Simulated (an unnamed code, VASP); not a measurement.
## AlP in two plane-wave programs

Aim: how closely do two programs agree when they are given the same cell, functional and k mesh? The cell is taken from a series of runs on this material, whose earlier steps may have relaxed, scaled, displaced or heated it; both programs get it as it stands.

Method: plane waves, with VASP 6.6.1 beside it; PBE, in the unnamed code.

### 1. Set-up

Symmetry: F-43m, No. 216, cubic system. The conventional cell has a = 5.535 Å, b = 5.535 Å, c = 5.535 Å, α = 90.00°, β = 90.00°, γ = 90.00°. Al has 4 P at 2.40 Å nearest. Nearest to P lie 4 Al at 2.40 Å. Farther neighbours are not listed.

Coordinates:

```xyz
2
Lattice="0.0000 2.7676 2.7676 2.7676 0.0000 2.7676 2.7676 2.7676 0.0000" Properties=species:S:1:pos:R:3 pbc="T T T"
Al    0.0000    0.0000    0.0000
P     1.3838    1.3838    1.3838
```

### 2. VASP: zone-centre phonons, PBE

Second derivatives magnify differences that forces hide, and they need a tight electronic threshold.

Lines of VASP's logs that name or quote its potential files are left out.

Input file INCAR:

```
SYSTEM = AlP
PREC = Accurate
ENCUT = 500
EDIFF = 1E-08
NELM = 120
ISMEAR = 0
SIGMA = 0.01
LREAL = .FALSE.
ALGO = Normal
GGA = PE
NBANDS = 10
LORBIT = 11
LWAVE = .FALSE.
LCHARG = .FALSE.
ISIF = 2
IBRION = 8
LEPSILON = .TRUE.
LASPH = .TRUE.
GGA_COMPAT = .FALSE.
EFERMI = MIDGAP
KPAR = 2
```

Input file POSCAR:

```
AlP
1.0
    0.0000000000      2.7675866597      2.7675866597
    2.7675866597      0.0000000000      2.7675866597
    2.7675866597      2.7675866597      0.0000000000
Al P
1 1
Direct
    0.0000000000      0.0000000000      0.0000000000
    0.2500000000      0.2500000000      0.2500000000
```

Input file KPOINTS:

```
Automatic mesh
0
Gamma
8 8 8
0 0 0
```

The projector-augmented-wave data sets are Al and P (PBE family, release 64).

Started as:

```
$ mpirun -np 2 vasp_std
```

Numbers of over 12 decimals in the logs are rounded to 6 here.

What it wrote:

```text
[banner, memory and clock lines left out]
running    2 mpi-ranks, on    1 nodes
 distrk:  each k-point on    1 cores,    2 groups
 distr:  one band on    1 cores,    1 groups

 POSCAR found type information on POSCAR AlP
 POSCAR found :  2 types and       2 ions
 LDA part: xc-table for (Slater+PW92), standard interpolation
 POSCAR, INCAR and KPOINTS ok, starting setup
 FFT: planning ... GRIDC
 FFT: planning ... GRID_SOFT
 FFT: planning ... GRID
 WAVECAR not read
 entering main loop
       N       E                     dE             d eps       ncg     rms          rms(c)
DAV:   1     0.109255911026E+02    0.10926E+02   -0.29743E+03   588   0.580E+02
DAV:   2    -0.982558951998E+01   -0.20751E+02   -0.19761E+02   786   0.940E+01
DAV:   3    -0.107026166860E+02   -0.87703E+00   -0.87455E+00   700   0.181E+01
DAV:   4    -0.107109786260E+02   -0.83619E-02   -0.83613E-02   716   0.217E+00
DAV:   5    -0.107110979761E+02   -0.11935E-03   -0.11935E-03   694   0.240E-01    0.434E+00
DAV:   6    -0.104117402394E+02    0.29936E+00   -0.66392E-01   618   0.320E+00    0.274E+00
DAV:   7    -0.103735245048E+02    0.38216E-01   -0.21145E-01   728   0.199E+00    0.140E+00
DAV:   8    -0.103739932742E+02   -0.46877E-03   -0.15156E-02   662   0.644E-01    0.243E-01
DAV:   9    -0.103739250354E+02    0.68239E-04   -0.71875E-04   654   0.158E-01    0.104E-01
DAV:  10    -0.103741080740E+02   -0.18304E-03   -0.29751E-04   638   0.976E-02    0.178E-02
DAV:  11    -0.103741088927E+02   -0.81868E-06   -0.31384E-05   796   0.248E-02    0.805E-03
DAV:  12    -0.103741097343E+02   -0.84163E-06   -0.15086E-06   638   0.823E-03    0.463E-03
DAV:  13    -0.103741101046E+02   -0.37031E-06   -0.74753E-07   644   0.423E-03    0.178E-03
DAV:  14    -0.103741100704E+02    0.34261E-07   -0.23004E-08   702   0.899E-04    0.125E-03
DAV:  15    -0.103741100479E+02    0.22494E-07   -0.38683E-09   360   0.333E-04    0.380E-04
DAV:  16    -0.103741100418E+02    0.61138E-08   -0.94191E-10   306   0.167E-04
   1 F= -.10374110E+02 E0= -.10374110E+02  d E =0.000000E+00
 Linear response reoptimize wavefunctions to high precision
DAV:   1    -0.103741100423E+02   -0.57258E-09   -0.10257E-10   396   0.668E-05
DAV:   2    -0.103741100424E+02   -0.18133E-10   -0.14917E-11   302   0.269E-05
 Linear response G [H, r] |phi>, progress :
  Direction:   1
       N       E                     dE             d eps       ncg     rms
RMM:   1    -0.444780792256E+02   -0.44478E+02   -0.31861E+01  1480   0.443E+01
RMM:   2    -0.325016785302E+02    0.11976E+02   -0.42423E+00   958   0.124E+01
RMM:   3    -0.324898585935E+02    0.11820E-01   -0.10497E-01   965   0.218E+00
RMM:   4    -0.324907053903E+02   -0.84680E-03   -0.10362E-03  1006   0.359E-01
RMM:   5    -0.324908572861E+02   -0.15190E-03    0.18506E-04  1004   0.678E-02
RMM:   6    -0.324908839437E+02   -0.26658E-04    0.34239E-05  1033   0.150E-02
RMM:   7    -0.324908873316E+02   -0.33879E-05    0.89116E-06  1026   0.352E-03
RMM:   8    -0.324908879331E+02   -0.60151E-06    0.12142E-05  1093   0.956E-04
RMM:   9    -0.324908880322E+02   -0.99071E-07    0.58167E-06   958   0.312E-04
RMM:  10    -0.324908881627E+02   -0.13049E-06    0.42188E-10   732   0.148E-04
RMM:  11    -0.324908881617E+02    0.93529E-09    0.24518E-06   556   0.111E-04
RMM:  12    -0.324908881620E+02   -0.27728E-09   -0.21850E-06   469   0.104E-04
RMM:  13    -0.324908881614E+02    0.64266E-09    0.59546E-07   385   0.104E-04
RMM:  14    -0.324908881614E+02   -0.26546E-10    0.46404E-07   336   0.104E-04
 Linear response G [H, r] |phi>, progress :
  Direction:   2
       N       E                     dE             d eps       ncg     rms
RMM:   1    -0.435703358332E+02   -0.43570E+02   -0.52371E+01  1458   0.429E+01
RMM:   2    -0.334358711252E+02    0.10134E+02   -0.33251E+00   959   0.115E+01
RMM:   3    -0.334456878932E+02   -0.98168E-02   -0.77846E-02   965   0.197E+00
RMM:   4    -0.334468509842E+02   -0.11631E-02   -0.75238E-04  1003   0.333E-01
RMM:   5    -0.334469947993E+02   -0.14382E-03    0.19298E-04  1006   0.633E-02
RMM:   6    -0.334470208164E+02   -0.26017E-04    0.33926E-05  1044   0.140E-02
RMM:   7    -0.334470241216E+02   -0.33052E-05    0.89109E-06  1028   0.330E-03
RMM:   8    -0.334470247293E+02   -0.60769E-06    0.12578E-05  1109   0.899E-04
RMM:   9    -0.334470248283E+02   -0.99005E-07    0.40021E-06   958   0.308E-04
RMM:  10    -0.334470248515E+02   -0.23198E-07   -0.14173E-06   719   0.158E-04
RMM:  11    -0.334470248375E+02    0.14001E-07    0.16761E-07   549   0.126E-04
RMM:  12    -0.334470248382E+02   -0.67504E-09   -0.93462E-07   477   0.121E-04
RMM:  13    -0.334470248387E+02   -0.46527E-09   -0.35419E-06   399   0.121E-04
RMM:  14    -0.334470248386E+02    0.54662E-10   -0.51255E-06   358   0.121E-04
 Linear response G [H, r] |phi>, progress :
  Direction:   3
       N       E                     dE             d eps       ncg     rms
RMM:   1    -0.244975420980E+02   -0.24498E+02    0.13965E+02  1406   0.420E+01
[...]
RMM:  13    -0.208295000661E+02    0.29868E-10    0.33628E-06   339   0.108E-04
RMM:  14    -0.208295000661E+02   -0.39329E-11    0.34689E-06   294   0.108E-04
 Linear response to external field (no local field effect), progress :
  Direction:   1
       N       E                     dE             d eps       ncg     rms          rms(c)
[...]
RMM:   8    -0.952583478049E+00   -0.33627E-04   -0.89942E-07  3341   0.414E-03    0.809E-04
RMM:   9    -0.952635217565E+00   -0.51740E-04   -0.23095E-07  3164   0.263E-03    0.111E-03
RMM:  10    -0.952631776947E+00    0.34406E-05    0.54028E-08  3395   0.501E-04    0.311E-04
RMM:  11    -0.952629120655E+00    0.26563E-05    0.26719E-07  3189   0.205E-04    0.499E-05
RMM:  12    -0.952631045530E+00   -0.19249E-05    0.30531E-07  2463   0.527E-05    0.527E-06
 change of polarisation eV/A/(eV/A) component  1 :     1.731     0.531     0.294
 dielectric tensor                  component  1 :     8.389     2.266     1.255
 Linear response to external field, progress :
  Direction:   2
       N       E                     dE             d eps       ncg     rms          rms(c)
RMM:   1    -0.910395282625E+00   -0.91040E+00   -0.37770E+00  4317   0.334E+00
RMM:   2    -0.939276675574E+00   -0.28881E-01   -0.14104E-02  3103   0.685E-01    0.147E+00
RMM:   3    -0.890739801745E+00    0.48537E-01   -0.43398E-02  3056   0.934E-01    0.787E-01
RMM:   4    -0.923782195814E+00   -0.33042E-01   -0.30156E-02  3132   0.824E-01    0.233E-01
RMM:   5    -0.950949181806E+00   -0.27167E-01   -0.14715E-03  3077   0.246E-01    0.593E-02
RMM:   6    -0.951181877760E+00   -0.23270E-03   -0.51522E-05  3229   0.384E-02    0.375E-02
RMM:   7    -0.952549678347E+00   -0.13678E-02   -0.30207E-05  3081   0.335E-02    0.523E-03
RMM:   8    -0.952583486861E+00   -0.33809E-04   -0.90845E-07  3347   0.414E-03    0.809E-04
RMM:   9    -0.952635353899E+00   -0.51867E-04   -0.23075E-07  3158   0.263E-03    0.111E-03
RMM:  10    -0.952631878976E+00    0.34749E-05    0.79355E-08  3391   0.501E-04    0.312E-04
RMM:  11    -0.952629224286E+00    0.26547E-05    0.19289E-07  3181   0.205E-04    0.501E-05
RMM:  12    -0.952631151059E+00   -0.19268E-05   -0.86229E-09  2468   0.529E-05    0.526E-06
 change of polarisation eV/A/(eV/A) component  2 :     0.506     1.731     0.279
 dielectric tensor                  component  2 :     2.159     8.389     1.189
 Linear response to external field, progress :
  Direction:   3
       N       E                     dE             d eps       ncg     rms          rms(c)
RMM:   1    -0.910425146143E+00   -0.91043E+00   -0.37773E+00  4314   0.334E+00
RMM:   2    -0.939276392023E+00   -0.28851E-01   -0.14116E-02  3106   0.685E-01    0.147E+00
RMM:   3    -0.890739765950E+00    0.48537E-01   -0.43392E-02  3058   0.934E-01    0.787E-01
RMM:   4    -0.923782306567E+00   -0.33043E-01   -0.30153E-02  3132   0.824E-01    0.233E-01
RMM:   5    -0.950948833441E+00   -0.27167E-01   -0.14712E-03  3076   0.246E-01    0.593E-02
RMM:   6    -0.951181992132E+00   -0.23316E-03   -0.51521E-05  3228   0.384E-02    0.375E-02
RMM:   7    -0.952549794692E+00   -0.13678E-02   -0.30180E-05  3085   0.335E-02    0.523E-03
RMM:   8    -0.952583565931E+00   -0.33771E-04   -0.90264E-07  3350   0.414E-03    0.809E-04
RMM:   9    -0.952635405188E+00   -0.51839E-04   -0.22239E-07  3160   0.263E-03    0.111E-03
RMM:  10    -0.952631932900E+00    0.34723E-05    0.10837E-07  3408   0.501E-04    0.311E-04
RMM:  11    -0.952629281865E+00    0.26510E-05    0.26512E-07  3180   0.204E-04    0.500E-05
RMM:  12    -0.952631204939E+00   -0.19231E-05    0.25238E-07  2470   0.526E-05    0.524E-06
 change of polarisation eV/A/(eV/A) component  3 :     0.403     0.422     1.731
 dielectric tensor                  component  3 :     1.719     1.803     8.389
 Linear response DOF=           2
 Linear response progress:
  Degree of freedom:   1/  2
       N       E                     dE             d eps       ncg     rms          rms(c)
RMM:   1    -0.703325963484E-02   -0.70333E-02   -0.60477E-05  4591   0.570E-01
RMM:   2    -0.587253346427E-02    0.11607E-02   -0.41322E-04  2958   0.140E-01    0.624E-02
RMM:   3    -0.580061393184E-02    0.71920E-04    0.10176E-06  3096   0.340E-02    0.381E-02
RMM:   4    -0.575703885700E-02    0.43575E-04    0.16976E-05  2956   0.332E-02    0.547E-03
RMM:   5    -0.574293459119E-02    0.14104E-04    0.24015E-06  3129   0.813E-03    0.107E-03
RMM:   6    -0.573852390704E-02    0.44107E-05    0.88508E-07  3194   0.178E-03    0.592E-04
RMM:   7    -0.573636114276E-02    0.21628E-05    0.95513E-07  3123   0.785E-04    0.131E-04
RMM:   8    -0.573620776891E-02    0.15337E-06   -0.35049E-08  3224   0.229E-04    0.410E-05
RMM:   9    -0.573625272113E-02   -0.44952E-07    0.72477E-08  3240   0.730E-05    0.102E-05
RMM:  10    -0.573623963031E-02    0.13091E-07    0.63953E-09  3331   0.210E-05    0.455E-06
RMM:  11    -0.573623951337E-02    0.11695E-09    0.27698E-08  3344   0.765E-06    0.771E-07
 first order change of Fermi-energy  -0.90515E+00
 force on displaced ion       1 direction 1 :  -9.274   0.000   0.000
 Born effective charge ion    1 direction 1 :   2.248   0.000   0.000
 Linear response progress:
  Degree of freedom:   2/  2
       N       E                     dE             d eps       ncg     rms          rms(c)
RMM:   1    -0.496972747295E-01   -0.49697E-01    0.45323E-02  4425   0.146E+00
RMM:   2    -0.486563489020E-01    0.10409E-02   -0.65623E-04  2964   0.211E-01    0.110E-01
RMM:   3    -0.489932007425E-01   -0.33685E-03   -0.83952E-05  3034   0.566E-02    0.595E-02
RMM:   4    -0.495105901003E-01   -0.51739E-03   -0.79764E-05  3025   0.447E-02    0.140E-02
RMM:   5    -0.495242368169E-01   -0.13647E-04   -0.23702E-06  3145   0.141E-02    0.618E-03
RMM:   6    -0.495238455312E-01    0.39129E-06   -0.81558E-07  3229   0.183E-03    0.515E-03
RMM:   7    -0.495244885515E-01   -0.64302E-06   -0.92296E-07  3108   0.157E-03    0.345E-04
RMM:   8    -0.495238408792E-01    0.64767E-06   -0.96223E-07  3279   0.202E-04    0.171E-04
RMM:   9    -0.495236150900E-01    0.22579E-06   -0.96003E-07  3196   0.121E-04    0.543E-05
RMM:  10    -0.495237316777E-01   -0.11659E-06   -0.85097E-07  3393   0.240E-05    0.106E-05
RMM:  11    -0.495237453260E-01   -0.13648E-07   -0.76855E-07  3312   0.140E-05    0.158E-06
RMM:  12    -0.495237445212E-01    0.80473E-09   -0.75446E-07  3154   0.864E-06    0.109E-06
RMM:  13    -0.495237450924E-01   -0.57120E-09   -0.77279E-07  1870   0.788E-06    0.273E-07
RMM:  14    -0.495237448664E-01    0.22604E-09   -0.76961E-07  1043   0.778E-06    0.374E-08
 first order change of Fermi-energy   0.90550E+00
 force on displaced ion       2 direction 1 :  -9.278   0.000   0.000
 Born effective charge ion    2 direction 1 :  -2.295   0.000   0.000
 Born effective charges drift removed
 Linear response finished
```

Parts of OUTCAR (step 2):

```text
ion  position               nearest neighbor table
   1  0.000  0.000  0.000-   2 2.40   2 2.40   2 2.40   2 2.40
   2  0.250  0.250  0.250-   1 2.40   1 2.40   1 2.40   1 2.40

  LATTYP: Found a face centered cubic cell.
 ALAT       =     5.5351733194

 Subroutine GETGRP returns: Found 24 space group operations
 (whereof 24 operations were pure point group operations)

The static configuration has the point symmetry T_d .

 Found     29 irreducible k-points:

   k-points           NKPTS =     29   k-points in BZ     NKDIM =     29   number of bands    NBANDS=     10

   dimension x,y,z NGX =    30 NGY =   30 NGZ =   30
   dimension x,y,z NGXF=    60 NGYF=   60 NGZF=   60

   ENCUT  =  500.0 eV  36.75 Ry    6.06 a.u.   7.14  7.14  7.14*2*pi/ulx,y,z

   NELECT =       8.0000    total number of electrons

 k-points in reciprocal lattice and weights: Automatic mesh
   0.00000000  0.00000000  0.00000000       0.002
   0.12500000  0.00000000  0.00000000       0.016
   0.25000000  0.00000000  0.00000000       0.016
   0.37500000  0.00000000  0.00000000       0.016
   0.50000000  0.00000000  0.00000000       0.008
   0.12500000  0.12500000  0.00000000       0.012
   0.25000000  0.12500000  0.00000000       0.047
   0.37500000  0.12500000  0.00000000       0.047
   0.50000000  0.12500000  0.00000000       0.047
[...]
-0.37500000  0.50000000  0.12500000       0.023
  -0.25000000  0.50000000  0.25000000       0.012

 average (electrostatic) potential at core
       1 -75.5040       2 -82.9676

  Total       -0.3399026     -0.3399026     -0.3399026      0.0000000      0.0000000     -0.0000000
  in kB      -12.8449204    -12.8449204    -12.8449204      0.0000000      0.0000000     -0.0000000
  external PRESSURE =     -12.8449204 kB  Pullay stress =       0.0000000 kB

  energy-cutoff  :      500.00
  volume of cell :       42.40
      direct lattice vectors                 reciprocal lattice vectors
     0.000000000  2.767586660  2.767586660    -0.180662816  0.180662816  0.180662816
     2.767586660  0.000000000  2.767586660     0.180662816 -0.180662816  0.180662816
     2.767586660  2.767586660  0.000000000     0.180662816  0.180662816 -0.180662816

 POSITION                                       TOTAL-FORCE (eV/Angst)
 -----------------------------------------------------------------------------------
      0.00000      0.00000      0.00000         0.000000      0.000000     -0.000000
      1.38379      1.38379      1.38379        -0.000000     -0.000000      0.000000
 -----------------------------------------------------------------------------------
    total drift:                               -0.000000     -0.000000     -0.000000

 MACROSCOPIC STATIC DIELECTRIC TENSOR (including local field effects in DFT)
 ------------------------------------------------------
           8.388833     0.000000    -0.000000
           0.000000     8.388833    -0.000000
           0.000000     0.000000     8.388833
 ------------------------------------------------------

 PIEZOELECTRIC TENSOR (including local field effects)  for field in x, y, z        (C/m^2)
          XX          YY          ZZ          XY          YZ          ZX
  --------------------------------------------------------------------------------
  x     0.00000     0.00000     0.00000     0.00000    -0.68811     0.00000
  y     0.00000    -0.00000     0.00000     0.00000    -0.00000    -0.68811
  z    -0.00000    -0.00000     0.00000    -0.68811     0.00000     0.00000

 BORN EFFECTIVE CHARGES (including local field effects) (in |e|, cummulative output)
 ---------------------------------------------------------------------------------
 ion    1
    1     2.27025     0.00000     0.00000
    2     0.00000     2.27025    -0.00000
    3     0.00000    -0.00000     2.27025
 ion    2
    1    -2.27025     0.00000    -0.00000
    2     0.00000    -2.27025     0.00000
    3    -0.00000     0.00000    -2.27025

 Eigenvectors and eigenvalues of the dynamical matrix
 ----------------------------------------------------

   1 f  =   12.538336 THz    78.780691 2PiTHz  418.233883 cm-1    51.854369 meV
             X         Y         Z           dx          dy          dz
      0.000000  0.000000  0.000000     0.000000    0.730994    0.000000
      1.383793  1.383793  1.383793     0.000000   -0.682384    0.000000

   2 f  =   12.538336 THz    78.780691 2PiTHz  418.233883 cm-1    51.854369 meV
             X         Y         Z           dx          dy          dz
      0.000000  0.000000  0.000000     0.730994    0.000000    0.000000
      1.383793  1.383793  1.383793    -0.682384    0.000000    0.000000

   3 f  =   12.538336 THz    78.780691 2PiTHz  418.233883 cm-1    51.854369 meV
             X         Y         Z           dx          dy          dz
      0.000000  0.000000  0.000000     0.000000    0.000000    0.730994
      1.383793  1.383793  1.383793     0.000000    0.000000   -0.682384

   4 f/i=    0.001221 THz     0.007671 2PiTHz    0.040722 cm-1     0.005049 meV
             X         Y         Z           dx          dy          dz
      0.000000  0.000000  0.000000    -0.682384    0.000000    0.000000
      1.383793  1.383793  1.383793    -0.730994    0.000000    0.000000

   5 f/i=    0.001221 THz     0.007671 2PiTHz    0.040722 cm-1     0.005049 meV
             X         Y         Z           dx          dy          dz
      0.000000  0.000000  0.000000     0.000000   -0.682384    0.000000
      1.383793  1.383793  1.383793     0.000000   -0.730994    0.000000

   6 f/i=    0.001221 THz     0.007671 2PiTHz    0.040722 cm-1     0.005049 meV
             X         Y         Z           dx          dy          dz
      0.000000  0.000000  0.000000     0.000000    0.000000   -0.682384
      1.383793  1.383793  1.383793     0.000000    0.000000   -0.730994

 MACROSCOPIC STATIC DIELECTRIC TENSOR IONIC CONTRIBUTION
 ------------------------------------------------------
           2.371547    -0.000000     0.000000
          -0.000000     2.371547     0.000000
           0.000000     0.000000     2.371547
 ------------------------------------------------------

 ELASTIC MODULI CONTR FROM IONIC RELAXATION (kBar)
 Direction    XX          YY          ZZ          XY          YZ          ZX
 --------------------------------------------------------------------------------
 XX          -0.0000     -0.0000     -0.0000      0.0000      0.0000     -0.0000
 YY          -0.0000     -0.0000     -0.0000      0.0000      0.0000      0.0000
 ZZ          -0.0000     -0.0000     -0.0000      0.0000      0.0000     -0.0000
 XY           0.0000      0.0000      0.0000   -187.9565     -0.0000     -0.0000
 YZ           0.0000      0.0000      0.0000     -0.0000   -187.9565      0.0000
 ZX          -0.0000      0.0000     -0.0000     -0.0000      0.0000   -187.9565
 --------------------------------------------------------------------------------

 PIEZOELECTRIC TENSOR IONIC CONTR  for field in x, y, z        (C/m^2)
          XX          YY          ZZ          XY          YZ          ZX
  --------------------------------------------------------------------------------
  x    -0.00000    -0.00000    -0.00000     0.00000     0.62823    -0.00000
  y     0.00000    -0.00000     0.00000     0.00000    -0.00000     0.62823
  z    -0.00000    -0.00000    -0.00000     0.62823     0.00000     0.00000
```

(Continued in part 2 of 2.)

[Lines on the potential files, build, host, timing and source positions are cut from VASP's logs without a mark.]

[Logs are printed without paths, hosts, clocks, repeated set-up lines and the standing remarks that a program may print on its own settings, such as how far it seeks lower states.]

[Hosts, paths, dates, database ids (printed as entryN), source tags and the programs' standing remarks are cut or masked in the printed files.]

[VASP runs that did not converge can be left out without a line of their own.]
